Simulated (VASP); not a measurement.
# Ba2LuRuO5 (a cell with a defect) in VASP: notebook

Runs on Ba2LuRuO5 (a cell with a defect). Level: PBE. Tasks: single point.

All numbers are computed with VASP 6.6.1; they aren't measurements. Logs are shortened: lines on timing, memory, paths and dates and some standing lists are left out, and cuts for length are marked.

### Step 1. The structure

The cell holds a defect, 9 atoms: a = 5.912 Å, b = 5.912 Å, c = 5.912 Å, α = 60.00°, β = 60.00°, γ = 60.00°.

### Step 2. Single point, PBE

Contents of INCAR:

```
SYSTEM = Ba2LuRuO5
ALGO = Normal
EDIFF = 1E-6
ENCUT = 520
GGA = PE
ISIF = 2
ISMEAR = 0
LASPH = .True.
LCHARG = .False.
LREAL = .False.
LWAVE = .False.
NBANDS = 54
NELM = 80
PREC = Accurate
SIGMA = 0.1
```

Contents of KPOINTS:

```
k-points
0
Gamma
  3 3 3
  0 0 0
```

Contents of POSCAR:

```
Ba2LuRuO5
1.0
    0.0000000000      4.1804610000      4.1804610000
    4.1804610000      0.0000000000      4.1804610000
    4.1804610000      4.1804610000      0.0000000000
Lu O Ru Ba
1 5 1 2
Direct
    0.0216820585     -0.0207515391     -0.0205785917
    0.2333199616      0.7654773002      0.2719465628
    0.2637808366      0.7434401373      0.7321916171
    0.7665552914      0.2346280709      0.6867164889
    0.2431337118      0.2705541327      0.7500395291
    0.7328440572      0.7547069570      0.2568671254
    0.4969176844      0.5039164341      0.5009923547
    0.2591693835      0.2386773851      0.2421722150
    0.7624754782      0.7411838072      0.7400351301
```

Potentials or basis: VASP PAW PBE potentials, release 64 (Lu, O, Ru_pv, Ba_sv).

The run is started by

```
cat potpaw_PBE.64/Lu/POTCAR potpaw_PBE.64/O/POTCAR potpaw_PBE.64/Ru_pv/POTCAR potpaw_PBE.64/Ba_sv/POTCAR > POTCAR
mpirun -np 1 vasp_std > vasp.out
```

OUTCAR:

```text
SYSTEM = Ba2LuRuO5
   EDIFF = 1E-6
   ENCUT = 520
   GGA = PE
   ISIF = 2
   ISMEAR = 0
   LASPH = .True.
   LREAL = .False.
   NELM = 80
   PREC = Accurate

 ion  position               nearest neighbor table
   1  0.022  0.979  0.979-   3 2.02   2 2.13   6 2.16   5 2.16   4 2.30   9 3.56   8 3.56   8 3.58
                             9 3.58   8 3.67   9 3.67   9 3.68   8 3.68
   2  0.233  0.765  0.272-   7 2.06   1 2.13   9 2.78   8 2.79   8 3.13   9 3.14
   3  0.264  0.743  0.732-   7 1.97   1 2.02   8 2.91   9 2.95   9 2.97   8 3.00
   4  0.767  0.235  0.687-   7 1.94   1 2.30   8 2.78   9 2.78   9 3.15   8 3.15
   5  0.243  0.271  0.750-   7 2.04   1 2.16   9 2.81   8 2.87   8 3.05   9 3.10
   6  0.733  0.755  0.257-   7 2.04   1 2.16   8 2.83   9 2.91   9 3.01   8 3.08
   7  0.497  0.504  0.501-   4 1.94   3 1.97   6 2.04   5 2.04   2 2.06   9 3.55   8 3.55   8 3.58
                             9 3.58   9 3.67   8 3.68   8 3.68   9 3.68
   8  0.259  0.239  0.242-   4 2.78   2 2.79   6 2.83   5 2.87   3 2.91   3 3.00   5 3.05   6 3.08
                             2 3.13   4 3.15   7 3.55   1 3.56   1 3.58   7 3.58   1 3.67   7 3.68
   9  0.762  0.741  0.740-   2 2.78   4 2.78   5 2.81   6 2.91   3 2.95   3 2.97   6 3.01   5 3.10
                             2 3.14   4 3.15   7 3.55   1 3.56   1 3.58   7 3.58   1 3.67   7 3.67

  LATTYP: Found a face centered cubic cell.
 ALAT       =     8.3609220000

  Lattice vectors:

 A1 = (   0.0000000000,   4.1804610000,   4.1804610000)
 A2 = (   4.1804610000,   0.0000000000,   4.1804610000)
 A3 = (   4.1804610000,   4.1804610000,   0.0000000000)

Analysis of symmetry for initial positions (statically):
=====================================================================
 Subroutine PRICEL returns:
 Original cell was already a primitive cell.

 Routine SETGRP: Setting up the symmetry group for a
 face centered cubic supercell.

 Subroutine GETGRP returns: Found  1 space group operations
 (whereof  1 operations were pure point group operations)
 out of a pool of 48 trial point group operations.

The static configuration has the point symmetry C_1 .

Analysis of symmetry for dynamics (positions and initial velocities):
=====================================================================
 Subroutine PRICEL returns:
 Original cell was already a primitive cell.

 Routine SETGRP: Setting up the symmetry group for a
 face centered cubic supercell.

 Subroutine GETGRP returns: Found  1 space group operations
 (whereof  1 operations were pure point group operations)
 out of a pool of 48 trial point group operations.

The dynamic configuration has the point symmetry C_1 .

 Subroutine INISYM returns: Found  1 space group operations
 (whereof  1 operations are pure point group operations),
 and found     1 'primitive' translations

----------------------------------------------------------------------------------------

                                     Primitive cell

  volume of cell :     146.1176

  direct lattice vectors                    reciprocal lattice vectors
     0.000000000  4.180461000  4.180461000    -0.119604034  0.119604034  0.119604034
     4.180461000  0.000000000  4.180461000     0.119604034 -0.119604034  0.119604034
     4.180461000  4.180461000  0.000000000     0.119604034  0.119604034 -0.119604034

  length of vectors
     5.912064643  5.912064643  5.912064643     0.207160264  0.207160264  0.207160264

  position of ions in fractional coordinates (direct lattice)
     0.021682058  0.979248461  0.979421408
     0.233319962  0.765477300  0.271946563
     0.263780837  0.743440137  0.732191617
     0.766555291  0.234628071  0.686716489
     0.243133712  0.270554133  0.750039529
     0.732844057  0.754706957  0.256867125
     0.496917684  0.503916434  0.500992355
     0.259169384  0.238677385  0.242172215
     0.762475478  0.741183807  0.740035130

  ion indices of the primitive-cell ions
   primitive index   ion index
                 1           1
                 2           2
                 3           3
                 4           4
                 5           5
                 6           6
                 7           7
                 8           8
                 9           9

----------------------------------------------------------------------------------------

 KPOINTS: k-points

Automatic generation of k-mesh.
 Grid dimensions read from file:
 generate k-points for:    3    3    3

 Generating k-lattice:

  Cartesian coordinates                     Fractional coordinates (reciprocal lattice)
    -0.039868011  0.039868011  0.039868011     0.333333333  0.000000000  0.000000000
     0.039868011 -0.039868011  0.039868011     0.000000000  0.333333333  0.000000000
     0.039868011  0.039868011 -0.039868011     0.000000000  0.000000000  0.333333333

  Length of vectors
     0.069053421  0.069053421  0.069053421

  Shift w.r.t. Gamma in fractional coordinates (k-lattice)
     0.000000000  0.000000000  0.000000000

 Subroutine IBZKPT returns following result:
 ===========================================

 Found     14 irreducible k-points:

 Following reciprocal coordinates:
            Coordinates               Weight
  0.000000  0.000000  0.000000      1.000000
  0.333333  0.000000  0.000000      2.000000
  0.000000  0.333333  0.000000      2.000000
  0.000000  0.000000  0.333333      2.000000
  0.333333  0.333333  0.333333      2.000000
  0.333333  0.333333  0.000000      2.000000
  0.000000  0.333333  0.333333      2.000000
  0.333333  0.000000  0.333333      2.000000
 -0.333333  0.333333  0.000000      2.000000
  0.000000 -0.333333  0.333333      2.000000
  0.333333  0.000000 -0.333333      2.000000
  0.333333  0.333333 -0.333333      2.000000
 -0.333333  0.333333 -0.333333      2.000000
  0.333333 -0.333333 -0.333333      2.000000
   k-points           NKPTS =     14   k-points in BZ     NKDIM =     14   number of bands    NBANDS=     54
   number of dos      NEDOS =    301   number of ions     NIONS =      9
   total plane-waves  NPLWV = 110592
   dimension x,y,z NGX =    48 NGY =   48 NGZ =   48
   dimension x,y,z NGXF=    96 NGYF=   96 NGZF=   96
   ions per type =               1   5   1   2
   NGX,Y,Z   is equivalent  to a cutoff of  13.50, 13.50, 13.50 a.u.
   NGXF,Y,Z  is equivalent  to a cutoff of  26.99, 26.99, 26.99 a.u.
 SYSTEM =  Ba2LuRuO5
   PREC   = accura    normal or accurate (medium, high low for compatibility)
   ISTART =      0    job   : 0-new  1-cont  2-samecut
   ICHARG =      2    charge: 1-file 2-atom 10-const
   ISPIN  =      1    spin polarized calculation?
   LNONCOLLINEAR =      F non collinear calculations
   LSORBIT =      F    spin-orbit coupling
   LASPH  =      T    aspherical Exc in radial PAW
   ENCUT  =  520.0 eV  38.22 Ry    6.18 a.u.  10.99 10.99 10.99*2*pi/ulx,y,z
   NELM   =     80;   NELMIN=  2; NELMDL= -5     # of ELM steps
   EDIFF  = 0.1E-05   stopping-criterion for ELM
   LREAL  =      F    real-space projection
   EDIFFG = 0.1E-04   stopping-criterion for IOM
   NSW    =      0    number of steps for IOM
   IBRION =     -1    ionic relax: 0-MD 1-quasi-New 2-CG
   NFREE  =      0    steps in history (QN), initial steepest desc. (CG)
   ISIF   =      2    stress and relaxation
   ISYM   =      2    0-nonsym 1-usesym 2-fastsym
   POTIM  = 0.5000    time-step for ionic-motion
   TEBEG  =    0.0;   TEEND  =   0.0 temperature during run
   PSTRESS=    0.0 pullay stress
   NELECT =      89.0000    total number of electrons
   NUPDOWN=      -1.0000    fix difference up-down
   EMIN   =  10.00;   EMAX   =-10.00  energy-range for DOS
   EFERMI =   0.00;   METHOD = LEGACY
   ISMEAR =     0;   SIGMA  =   0.10  broadening in eV -4-tet -1-fermi 0-gaus
   EFERMI_NEDOS =   21; number of points for ismear=-14 and -15
   IALGO  =     38    algorithm
   IMIX   =      4    mixing-type and parameters
     AMIX     =   0.40;   BMIX     =  1.00
     AMIX_MAG =   1.60;   BMIX_MAG =  1.00
  volume/ion in A,a.u.               =      16.24       109.56
  Fermi-wavevector in a.u.,A,eV,Ry     =   1.387727  2.622423 26.201907  1.925786
  Thomas-Fermi vector in A             =   2.511921
   LORBIT       =      0    0 simple, 1 ext, 2 COOP (PROOUT), +10 PAW based schemes
   GGA     = PE    functional components
   LHFCALC =     F    Hartree Fock is set to
   AEXX    =    0.0000 exact exchange contribution
   IVDW    =     0    specifies the selected vdW correction
   LEPSILON=     F    determine dielectric tensor
   LRPA    =     F    only Hartree local field effects (RPA)
 non-spin polarized calculation
 Gauss-broadening in eV      SIGMA  =   0.10
  energy-cutoff  :      520.00
  volume of cell :      146.12
 maximum number of plane-waves:      3945
 NGX is ok and might be reduce to    48
   NGX = 21   NGY = 21   NGZ = 21

 number of electron      89.0000002 magnetization

 Free energy of the ion-electron system (eV)
  ---------------------------------------------------
  ext. energy  EPLUGINS =         0.00000000
  ---------------------------------------------------
  free energy    TOTEN  =       -62.18047074 eV

  energy without entropy =      -62.15584356  energy(sigma->0) =      -62.16815715

 E-fermi :   4.1076     XC(G=0): -10.6171

 val. band max:        4.0618992549   @ k =   0.0000  -0.3333   0.3333
 cond. band min:       4.2438767253   @ k =   0.0000   0.3333   0.0000
 fundamental gap:      0.1819774704
 Fermi energy:         4.1075567933

 k-point     1 :       0.0000    0.0000    0.0000
  band No.  band energies     occupation
      1     -50.8993      2.00000
      2     -39.4262      2.00000
      3     -39.1898      2.00000
      4     -38.9483      2.00000
      5     -23.1184      2.00000
      6     -22.9842      2.00000
[... 46 lines left out ...]
     53       8.2793      0.00000
     54       8.4730      0.00000
[... 739 lines left out ...]
     53       9.1094      0.00000
     54       9.4440      0.00000

------------------------ aborting loop because EDIFF is reached ----------------------------------------

  FORCE on cell =-STRESS in cart. coord.  units (eV):
  Direction    XX          YY          ZZ          XY          YZ          ZX
  --------------------------------------------------------------------------------------
  -------------------------------------------------------------------------------------
  Total        1.6330508      1.1647040      1.6722170     -1.5437483     -0.0191455      0.0003864
  in kB       17.9063786     12.7709626     18.3358349    -16.9271771     -0.2099304      0.0042372
  external PRESSURE =      16.3377254 kB  Pullay stress =       0.0000000 kB

 VOLUME and BASIS-vectors are now :
 -----------------------------------------------------------------------------
  energy-cutoff  :      520.00
  volume of cell :      146.12
      direct lattice vectors                 reciprocal lattice vectors
     0.000000000  4.180461000  4.180461000    -0.119604034  0.119604034  0.119604034
     4.180461000  0.000000000  4.180461000     0.119604034 -0.119604034  0.119604034
     4.180461000  4.180461000  0.000000000     0.119604034  0.119604034 -0.119604034

 POSITION                                       TOTAL-FORCE (eV/Angst)
 -----------------------------------------------------------------------------------
      8.18814      4.18507      4.18435         0.094891     -0.100870     -0.001318
      4.33691      2.11225      4.17543        -0.075607      0.056476      0.008066
      6.16882      4.16362      4.21065        -0.149209      0.011721     -0.002279
      3.85164      6.07535      4.18541         0.353333      0.149762      0.000939
      4.26655      4.15192      2.14745        -0.083458      0.010508      0.091290
      4.22885      4.13745      6.21865        -0.071679      0.024982     -0.089573
      4.20098      4.17172      4.18395        -0.074717     -0.030763     -0.007825
      2.01017      2.09584      2.08123         0.005264     -0.055534      0.048336
      6.19218      6.28119      6.28599         0.001181     -0.066282     -0.047636
 -----------------------------------------------------------------------------------
    total drift:                                0.000002      0.000101     -0.000447

  FREE ENERGIE OF THE ION-ELECTRON SYSTEM (eV)
  ---------------------------------------------------
  free  energy   TOTEN  =       -62.1804707387 eV

  energy  without entropy=      -62.1558435650  energy(sigma->0) =      -62.16815715
```

Wall time 99 s (1 thread of AMD EPYC 9R45 (Zen 5), shared host); peak memory 0.36 GiB.

What came out:

```
Free energy            : -62.1805 eV
Pressure               : 1.6 GPa
Largest force          : 0.384 eV/Å
Band gap on the k mesh : none (metal or under the smearing width)
```

Forces in eV/Å, atoms in the order of the input:
```
Lu   0.095 -0.101 -0.001
O   -0.076  0.056  0.008
O   -0.149  0.012 -0.002
O    0.353  0.150  0.001
O   -0.083  0.011  0.091
O   -0.072  0.025 -0.090
Ru  -0.075 -0.031 -0.008
Ba   0.005 -0.056  0.048
Ba   0.001 -0.066 -0.048
```

Caveat: the k mesh is coarse (spacing up to 0.43 Å⁻¹), so the values aren't converged; an odd number of electrons without spin polarisation forces a metal; a magnetic or distorted state may lie lower.

### Step 3. Single point, PBE

Contents of INCAR:

```
ALGO = Normal
EDIFF = 1E-7
ENCUT = 520
GGA = PE
ISIF = 2
ISMEAR = 0
LASPH = T
LCHARG = F
LREAL = F
LWAVE = F
NBANDS = 54
NELM = 80
PREC = Accurate
SIGMA = 0.1
```

Contents of KPOINTS:

```
k-points
0
Gamma
  3 3 3
```

Contents of POSCAR:

```
Ba2LuRuO5
1.0
    0.0000000000      4.1804610000      4.1804610000
    4.1804610000      0.0000000000      4.1804610000
    4.1804610000      4.1804610000      0.0000000000
Lu O Ru Ba
1 5 1 2
Direct
    0.0277977716     -0.0260886299      0.0139483421
    0.2524246728      0.7448404614      0.2728858133
    0.2337305623      0.7713229474      0.7278031059
    0.7921809341      0.2094490297      0.3987099748
    0.2314385901      0.2756693580      0.7486255702
    0.7249582044      0.7718700162      0.2471919963
    0.4952093800      0.5063992942      0.5032510769
    0.2656818231      0.2383872257      0.2544478946
    0.7631599721      0.7363299167      0.7578072131
```

Potentials or basis: VASP PAW PBE potentials, release 64 (Lu, O, Ru_pv, Ba_sv).

The run is started by

```
cat potpaw_PBE.64/Lu/POTCAR potpaw_PBE.64/O/POTCAR potpaw_PBE.64/Ru_pv/POTCAR potpaw_PBE.64/Ba_sv/POTCAR > POTCAR
mpirun -np 1 vasp_std > vasp.out
```

Wall time 1.9 min (1 thread of AMD EPYC 9R45 (Zen 5), shared host); peak memory 0.37 GiB.

The run converged. Its results:

- Free energy: -61.7502 eV
- Pressure: 3.3 GPa
- Largest force: 0.982 eV/Å
- Band gap on the k mesh: none (metal or under the smearing width)

Forces in eV/Å, atoms in the order of the input:
```
Lu   0.257  0.024  0.004
O   -0.033  0.242  0.003
O    0.027  0.010 -0.019
O   -0.551 -0.813 -0.005
O   -0.022  0.098  0.111
O   -0.008  0.117 -0.106
Ru   0.091  0.143  0.011
Ba   0.126  0.091  0.106
Ba   0.113  0.088 -0.106
```

Stress tensor (GPa, compression positive):
```
 2.87 -4.38 -0.02
-4.38  3.39 -0.04
-0.02 -0.04  3.78
```

Levels at points of the mesh, in eV from the Fermi level:
```tsv
k point	band 42	band 43	band 44	band 45	band 46	band 47	band 48	band 49
(0.00, 0.00, 0.00)	-1.83	-0.75	-0.63	-0.14	0.31	1.81	2.38	2.82
```

Caveat: the k mesh is coarse (spacing up to 0.43 Å⁻¹), so the values aren't converged; an odd number of electrons without spin polarisation forces a metal; a magnetic or distorted state may lie lower.

### Step 4. Single point, PBE

Contents of INCAR:

```
SYSTEM = Ba2LuRuO5
PREC     = Accurate       ! precision mode
ENCUT    = 520            ! plane-wave cutoff, eV
EDIFF    = 1E-6           ! SCF threshold, eV
ISMEAR   = 0              ! smearing method
SIGMA    = 0.1            ! smearing width, eV
LREAL    = .FALSE.        ! projectors in reciprocal space
LASPH    = .TRUE.         ! aspherical terms in the spheres
NELM     = 100            ! most SCF steps
ALGO     = Normal         ! electronic algorithm
ISIF     = 2              ! what is computed and relaxed
LWAVE    = .FALSE.        ! write WAVECAR
LCHARG   = .FALSE.        ! write CHGCAR
GGA      = PE             ! functional
NBANDS   = 54             ! bands
```

Contents of KPOINTS:

```
regular mesh
0
G
  3 3 3
  0 0 0
```

Contents of POSCAR:

```
Ba2LuRuO5
1.0
    0.0000000000      4.1804610000      4.1804610000
    4.1804610000      0.0000000000      4.1804610000
    4.1804610000      4.1804610000      0.0000000000
Lu O Ru Ba
1 5 1 2
Direct
    0.0271609997     -0.0253004394      0.0152627904
    0.2240663171      0.7778782053      0.2984002243
    0.2797369716      0.7221188046      0.7538607584
    0.7271486327      0.2746903990      0.2394849515
    0.2583383746      0.2586538901      0.7268697160
    0.7432784327      0.7434315259      0.2420786846
    0.5002834616      0.5015735107      0.4855637931
    0.2683530596      0.2392034036      0.2501610468
    0.7626846656      0.7334948227      0.7558485775
```

The run is started by

```
cat potpaw_PBE.64/Lu/POTCAR potpaw_PBE.64/O/POTCAR potpaw_PBE.64/Ru_pv/POTCAR potpaw_PBE.64/Ba_sv/POTCAR > POTCAR
mpirun -np 1 vasp_std > vasp.out
```

It took 1.9 min on 1 thread of AMD EPYC 9R45 (Zen 5), shared host; peak memory 0.36 GiB.

Results (log left out):

```yaml
Free_energy: -62.2729 eV
Pressure: 1.5 GPa
Largest_force: 0.122 eV/Å
Band_gap_on_the_k_mesh: none (metal or under the smearing width)
```

Forces on the atoms (eV/Å):
```
Lu   0.006 -0.119  0.000
O   -0.049  0.112  0.000
O   -0.078 -0.018  0.000
O    0.038  0.041  0.000
O    0.003  0.020  0.069
O    0.002  0.020 -0.069
Ru   0.013  0.044  0.000
Ba   0.033 -0.050  0.000
Ba   0.033 -0.050 -0.001
```

Stress tensor (GPa, compression positive):
```
 1.43 -1.13  0.00
-1.13  0.95  0.00
 0.00  0.00  2.04
```

Levels at points of the mesh, in eV from the Fermi level:
| k point | band 42 | band 43 | band 44 | band 45 | band 46 | band 47 | band 48 | band 49 |
| --- | --- | --- | --- | --- | --- | --- | --- | --- |
| (0.00, 0.00, 0.00) | -1.76 | -0.99 | -0.47 | -0.43 | -0.41 | 2.19 | 2.66 | 3.01 |

Caveat: the k mesh is coarse (spacing up to 0.43 Å⁻¹), so the values aren't converged; an odd number of electrons without spin polarisation forces a metal; a magnetic or distorted state may lie lower. The run has no spin-orbit coupling, so splittings on Ba, Lu are missing.
